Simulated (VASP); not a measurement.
# SnF4 (I4/mmm) in VASP: notebook, part 2 of 2

VASP 6.6.1. The steps go on from the part before.

### 3 Single point, r2SCAN (strain -0.040 along x and y, +0.000 along z)

POSCAR reads:

```
SnF4
1.0
   -1.9440000000      1.9440000000      3.9650000000
    1.9440000000     -1.9440000000      3.9650000000
    1.9440000000      1.9440000000     -3.9650000000
Sn F
1 4
Direct
    0.0000000000      0.0000000000      0.0000000000
    0.2370000000      0.2370000000      0.0000000000
    0.7630000000      0.7630000000      0.0000000000
    0.5000000000      0.0000000000      0.5000000000
    0.0000000000      0.5000000000      0.5000000000
```

INCAR.step1 reads:

```
SYSTEM = SnF4
  PREC = Accurate
  ENCUT = 520
  ISMEAR = 0
  SIGMA = 0.05
  LREAL = .False.
  LASPH = .True.
  NELM = 60
  NBANDS = 29
  GGA = PE
  ALGO = Normal
  EDIFF = 1E-4
  LWAVE = .True.
  LCHARG = .False.
```

INCAR.step2 reads:

```
SYSTEM = SnF4
  PREC = Accurate
  ENCUT = 520
  EDIFF = 1E-6
  ISMEAR = 0
  SIGMA = 0.05
  LREAL = .False.
  LASPH = .True.
  NELM = 60
  ALGO = Normal
  ISIF = 2
  LWAVE = .False.
  LCHARG = .False.
  METAGGA = R2SCAN
  LMIXTAU = .True.
  NBANDS = 29
  ISTART = 1
```

KPOINTS reads:

```
Automatic mesh
0
Gamma
  8 8 8
  0 0 0
```

Potentials or basis: VASP PAW PBE potentials, release 64 (Sn_d, F).

Started as:

```
> cat potpaw_PBE.64/Sn_d/POTCAR potpaw_PBE.64/F/POTCAR > POTCAR
> cp INCAR.step1 INCAR
> mpirun -np 1 vasp_std > vasp.out
> cp INCAR.step2 INCAR
> mpirun -np 1 vasp_std > vasp.out
```

OUTCAR:

```text
SYSTEM = SnF4
   PREC = Accurate
   ENCUT = 520
   EDIFF = 1E-6
   ISMEAR = 0
   LREAL = .False.
   LASPH = .True.
   NELM = 60
   ISIF = 2
   METAGGA = R2SCAN
   ISTART = 1

 ion  position               nearest neighbor table
   1  0.000  0.000  0.000-   2 1.88   3 1.88   4 1.94   5 1.94   5 1.94   4 1.94
   2  0.237  0.237  0.000-   1 1.88
   3  0.763  0.763  0.000-   1 1.88
   4  0.500  0.000  0.500-   1 1.94   1 1.94
   5  0.000  0.500  0.500-   1 1.94   1 1.94

  LATTYP: Found a body centered tetragonal cell.
 ALAT       =     3.8880000000
 C/A-ratio  =     2.0396090535

  Lattice vectors:

 A1 = (  -1.9440000000,   1.9440000000,   3.9650000000)
 A2 = (   1.9440000000,  -1.9440000000,   3.9650000000)
 A3 = (   1.9440000000,   1.9440000000,  -3.9650000000)

Analysis of symmetry for initial positions (statically):
=====================================================================
 Subroutine PRICEL returns:
 Original cell was already a primitive cell.

 Routine SETGRP: Setting up the symmetry group for a
 body centered tetragonal supercell.

 Subroutine GETGRP returns: Found 16 space group operations
 (whereof 16 operations were pure point group operations)
 out of a pool of 16 trial point group operations.

The static configuration has the point symmetry D_4h.

Analysis of symmetry for dynamics (positions and initial velocities):
=====================================================================
 Subroutine PRICEL returns:
 Original cell was already a primitive cell.

 Routine SETGRP: Setting up the symmetry group for a
 body centered tetragonal supercell.

 Subroutine GETGRP returns: Found 16 space group operations
 (whereof 16 operations were pure point group operations)
[... 117 lines left out ...]
   TEBEG  =    0.0;   TEEND  =   0.0 temperature during run
   PSTRESS=    0.0 pullay stress
   NELECT =      42.0000    total number of electrons
   NUPDOWN=      -1.0000    fix difference up-down
   EMIN   =  10.00;   EMAX   =-10.00  energy-range for DOS
   EFERMI =   0.00;   METHOD = LEGACY
   ISMEAR =     0;   SIGMA  =   0.05  broadening in eV -4-tet -1-fermi 0-gaus
   EFERMI_NEDOS =   21; number of points for ismear=-14 and -15
   IALGO  =     38    algorithm
   IMIX   =      4    mixing-type and parameters
     AMIX     =   0.40;   BMIX     =  1.00
     AMIX_MAG =   1.60;   BMIX_MAG =  1.00
  volume/ion in A,a.u.               =      11.99        80.90
  Fermi-wavevector in a.u.,A,eV,Ry     =   1.454095  2.747841 28.768042  2.114391
  Thomas-Fermi vector in A             =   2.571285
   LORBIT       =      0    0 simple, 1 ext, 2 COOP (PROOUT), +10 PAW based schemes
   METAGGA = R2SCAN    functional components
   LHFCALC =     F    Hartree Fock is set to
   AEXX    =    0.0000 exact exchange contribution
   IVDW    =     0    specifies the selected vdW correction
   LEPSILON=     F    determine dielectric tensor
   LRPA    =     F    only Hartree local field effects (RPA)
 non-spin polarized calculation
 Gauss-broadening in eV      SIGMA  =   0.05
  energy-cutoff  :      520.00
  volume of cell :       59.94
 maximum number of plane-waves:      1638
   NGX = 17   NGY = 17   NGZ = 17

 number of electron      41.9999972 magnetization

 Free energy of the ion-electron system (eV)
  ---------------------------------------------------
  ext. energy  EPLUGINS =         0.00000000
  ---------------------------------------------------
  free energy    TOTEN  =       -49.69466960 eV

  energy without entropy =      -49.69466960  energy(sigma->0) =      -49.69466960

 E-fermi :   0.8869     XC(G=0): -10.8049

 val. band max:        0.5735099336   @ k =   0.5000   0.5000   0.0000
 cond. band min:       5.1265554781   @ k =   0.0000   0.0000   0.0000
 fundamental gap:      4.5530455445
 Fermi energy:         0.8869019687

 k-point     1 :       0.0000    0.0000    0.0000
  band No.  band energies     occupation
      1     -24.0970      2.00000
      2     -24.0853      2.00000
      3     -22.1422      2.00000
      4     -20.5691      2.00000
      5     -19.0583      2.00000
      6     -18.8818      2.00000
[... 757 lines left out ...]
     28      17.8713      0.00000
     29      18.5216      0.00000

 [... further k-points ...]
[... 5 lines left out ...]
  --------------------------------------------------------------------------------------
  -------------------------------------------------------------------------------------
  Total        7.7338628      7.7338628      2.7369268      0.0000000     -0.0000000      0.0000000
  in kB      206.7337304    206.7337304     73.1607359      0.0000000     -0.0000000      0.0000000
  external PRESSURE =     162.2093989 kB  Pullay stress =       0.0000000 kB

 VOLUME and BASIS-vectors are now :
 -----------------------------------------------------------------------------
  energy-cutoff  :      520.00
  volume of cell :       59.94
      direct lattice vectors                 reciprocal lattice vectors
    -1.944000000  1.944000000  3.965000000     0.000000000  0.257201646  0.126103405
     1.944000000 -1.944000000  3.965000000     0.257201646  0.000000000  0.126103405
     1.944000000  1.944000000 -3.965000000     0.257201646  0.257201646  0.000000000

 POSITION                                       TOTAL-FORCE (eV/Angst)
 -----------------------------------------------------------------------------------
      0.00000      0.00000      0.00000        -0.000000     -0.000000     -0.000000
      0.00000      0.00000      1.87941        -0.000000     -0.000000      0.852919
      0.00000      0.00000      6.05059         0.000000      0.000000     -0.852919
      0.00000      1.94400      0.00000        -0.000000     -0.000000     -0.000000
      1.94400      0.00000      0.00000        -0.000000     -0.000000     -0.000000
 -----------------------------------------------------------------------------------
    total drift:                                0.000000      0.000000     -0.000000

  FREE ENERGIE OF THE ION-ELECTRON SYSTEM (eV)
  ---------------------------------------------------
  free  energy   TOTEN  =       -49.6946695970 eV

  energy  without entropy=      -49.6946695970  energy(sigma->0) =      -49.69466960
```

OUTCAR.step1:

```text
SYSTEM = SnF4
   PREC = Accurate
   ENCUT = 520
   ISMEAR = 0
   LREAL = .False.
   LASPH = .True.
   NELM = 60
[... 1000 lines left out ...]
      0.00000      0.00000      6.05059        -0.000000     -0.000000     -1.102971
      0.00000      1.94400      0.00000         0.000000      0.000000     -0.000000
      1.94400      0.00000      0.00000         0.000000      0.000000     -0.000000
 -----------------------------------------------------------------------------------
    total drift:                                0.000000      0.000000     -0.000000

  FREE ENERGIE OF THE ION-ELECTRON SYSTEM (eV)
  ---------------------------------------------------
  free  energy   TOTEN  =       -22.1058329891 eV

  energy  without entropy=      -22.1058329891  energy(sigma->0) =      -22.10583299
```

OSZICAR.step1:

```text
N       E                     dE             d eps       ncg     rms          rms(c)
DAV:   1     0.505645888731E+03    0.50565E+03   -0.22459E+04  3769   0.202E+03
DAV:   2     0.315745349273E+02   -0.47407E+03   -0.44916E+03  3920   0.598E+02
DAV:   3    -0.233247081080E+02   -0.54899E+02   -0.54498E+02  3814   0.169E+02
DAV:   4    -0.251457641800E+02   -0.18211E+01   -0.18189E+01  4203   0.336E+01
DAV:   5    -0.251879161525E+02   -0.42152E-01   -0.42150E-01  4053   0.510E+00    0.121E+01
DAV:   6    -0.221949310153E+02    0.29930E+01   -0.82149E+00  4902   0.394E+01    0.552E+00
DAV:   7    -0.221382847940E+02    0.56646E-01   -0.55724E-01  4322   0.597E+00    0.250E+00
DAV:   8    -0.221057825323E+02    0.32502E-01   -0.74469E-02  4941   0.273E+00    0.559E-01
DAV:   9    -0.221052470107E+02    0.53552E-03   -0.14011E-02  5234   0.170E+00    0.139E-01
DAV:  10    -0.221057290627E+02   -0.48205E-03   -0.35410E-03  3740   0.421E-01    0.671E-02
DAV:  11    -0.221058294629E+02   -0.10040E-03   -0.14956E-04  3167   0.116E-01    0.266E-02
DAV:  12    -0.221058329891E+02   -0.35262E-05   -0.32405E-05  2046   0.629E-02
   1 F= -.22105833E+02 E0= -.22105833E+02  d E =-.102049E-11
```

It took 2.8 min on 1 thread of Intel Xeon 6975P-C (Granite Rapids), shared host; peak memory 0.26 GiB.

Results:

- Free energy: -49.6947 eV
- Pressure: 16.2 GPa
- Largest force: 0.853 eV/Å
- Band gap on the k mesh: 4.55 eV (least direct gap 4.84 eV)

Forces in eV/Å, atoms in the order of the input:
```
Sn   0.000  0.000  0.000
F    0.000  0.000  0.853
F    0.000  0.000 -0.853
F    0.000  0.000  0.000
F    0.000  0.000  0.000
```

Caveat: the cell differs from its parent crystal (strain -0.040 along x and y, +0.000 along z); the stress differs along the axes, from 7 to 21 GPa; the PAW data sets were made with another functional, which shifts forces and pressure a little; spin-orbit coupling is left out, which moves the levels of the heavy elements. A k mesh can miss the band edges.
